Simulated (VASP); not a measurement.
Set up this calculation in VASP 6.6.1, as the native input.

```yaml
Task: single point
Functional: PBEsol
Potentials_or_basis: VASP PAW PBE potentials, release 64 (Be, N)
Cutoff: 600 eV
k_mesh: 9 × 9 × 4
Occupations: gaussian, width 0.02 eV
Spin: no spin polarisation
Dipole_correction: no
Further_INCAR_settings: ALGO = Normal; EDIFF = 1e-06; NBANDS = 27
```

The structure of Be3N2 lies in POSCAR:

```
Be3N2
1.0
    2.8368987100     -0.0000000029      0.0000000000
   -1.4184493525      2.4568263523      0.0000000000
    0.0000000000      0.0000000000      9.7085514653
Be N
6 4
Direct
    0.3333333333      0.6666666667      0.0782470976
    0.6666666667      0.3333333333      0.5782470976
    0.6666666667      0.3333333333      0.9217529024
    0.3333333333      0.6666666667      0.4217529024
    0.0000000000      0.0000000000      0.2500000000
    0.0000000000      0.0000000000      0.7500000000
    0.0000000000      0.0000000000      0.0000000000
    0.0000000000      0.0000000000      0.5000000000
    0.3333333333      0.6666666667      0.2500000000
    0.6666666667      0.3333333333      0.7500000000
```

The input as run:

INCAR

```
ALGO     = Normal         # electronic algorithm
EDIFF    = 1E-6           # SCF threshold, eV
ENCUT    = 600            # plane-wave cutoff, eV
GGA      = PS             # functional
GGA_COMPAT= False        
ISIF     = 2              # what is computed and relaxed
ISMEAR   = 0              # smearing method
LASPH    = True           # aspherical terms in the spheres
LCHARG   = False          # write CHGCAR
LREAL    = False          # projectors in reciprocal space
LWAVE    = False          # write WAVECAR
NBANDS   = 27             # bands
NELM     = 120            # most SCF steps
PREC     = Accurate       # precision mode
SIGMA    = 0.02           # smearing width, eV
```

KPOINTS

```
k-points
0
Gamma
  9 9 4
```

Potentials or basis: VASP PAW PBE potentials, release 64 (Be, N).

The run is started by

```bash
$ cat potpaw_PBE.64/Be/POTCAR potpaw_PBE.64/N/POTCAR > POTCAR
$ mpirun -np 1 vasp_std > vasp.out
```

Results of the run:

- Pressure: 0.5 GPa
- Band gap on the k mesh: 3.39 eV (least direct gap 4.71 eV)

Caveat: the PAW data sets were made with another functional, which shifts forces and pressure a little.

Run time: 2.2 min on 1 thread of Intel Xeon 8259CL (shared host), peak memory 0.23 GiB.
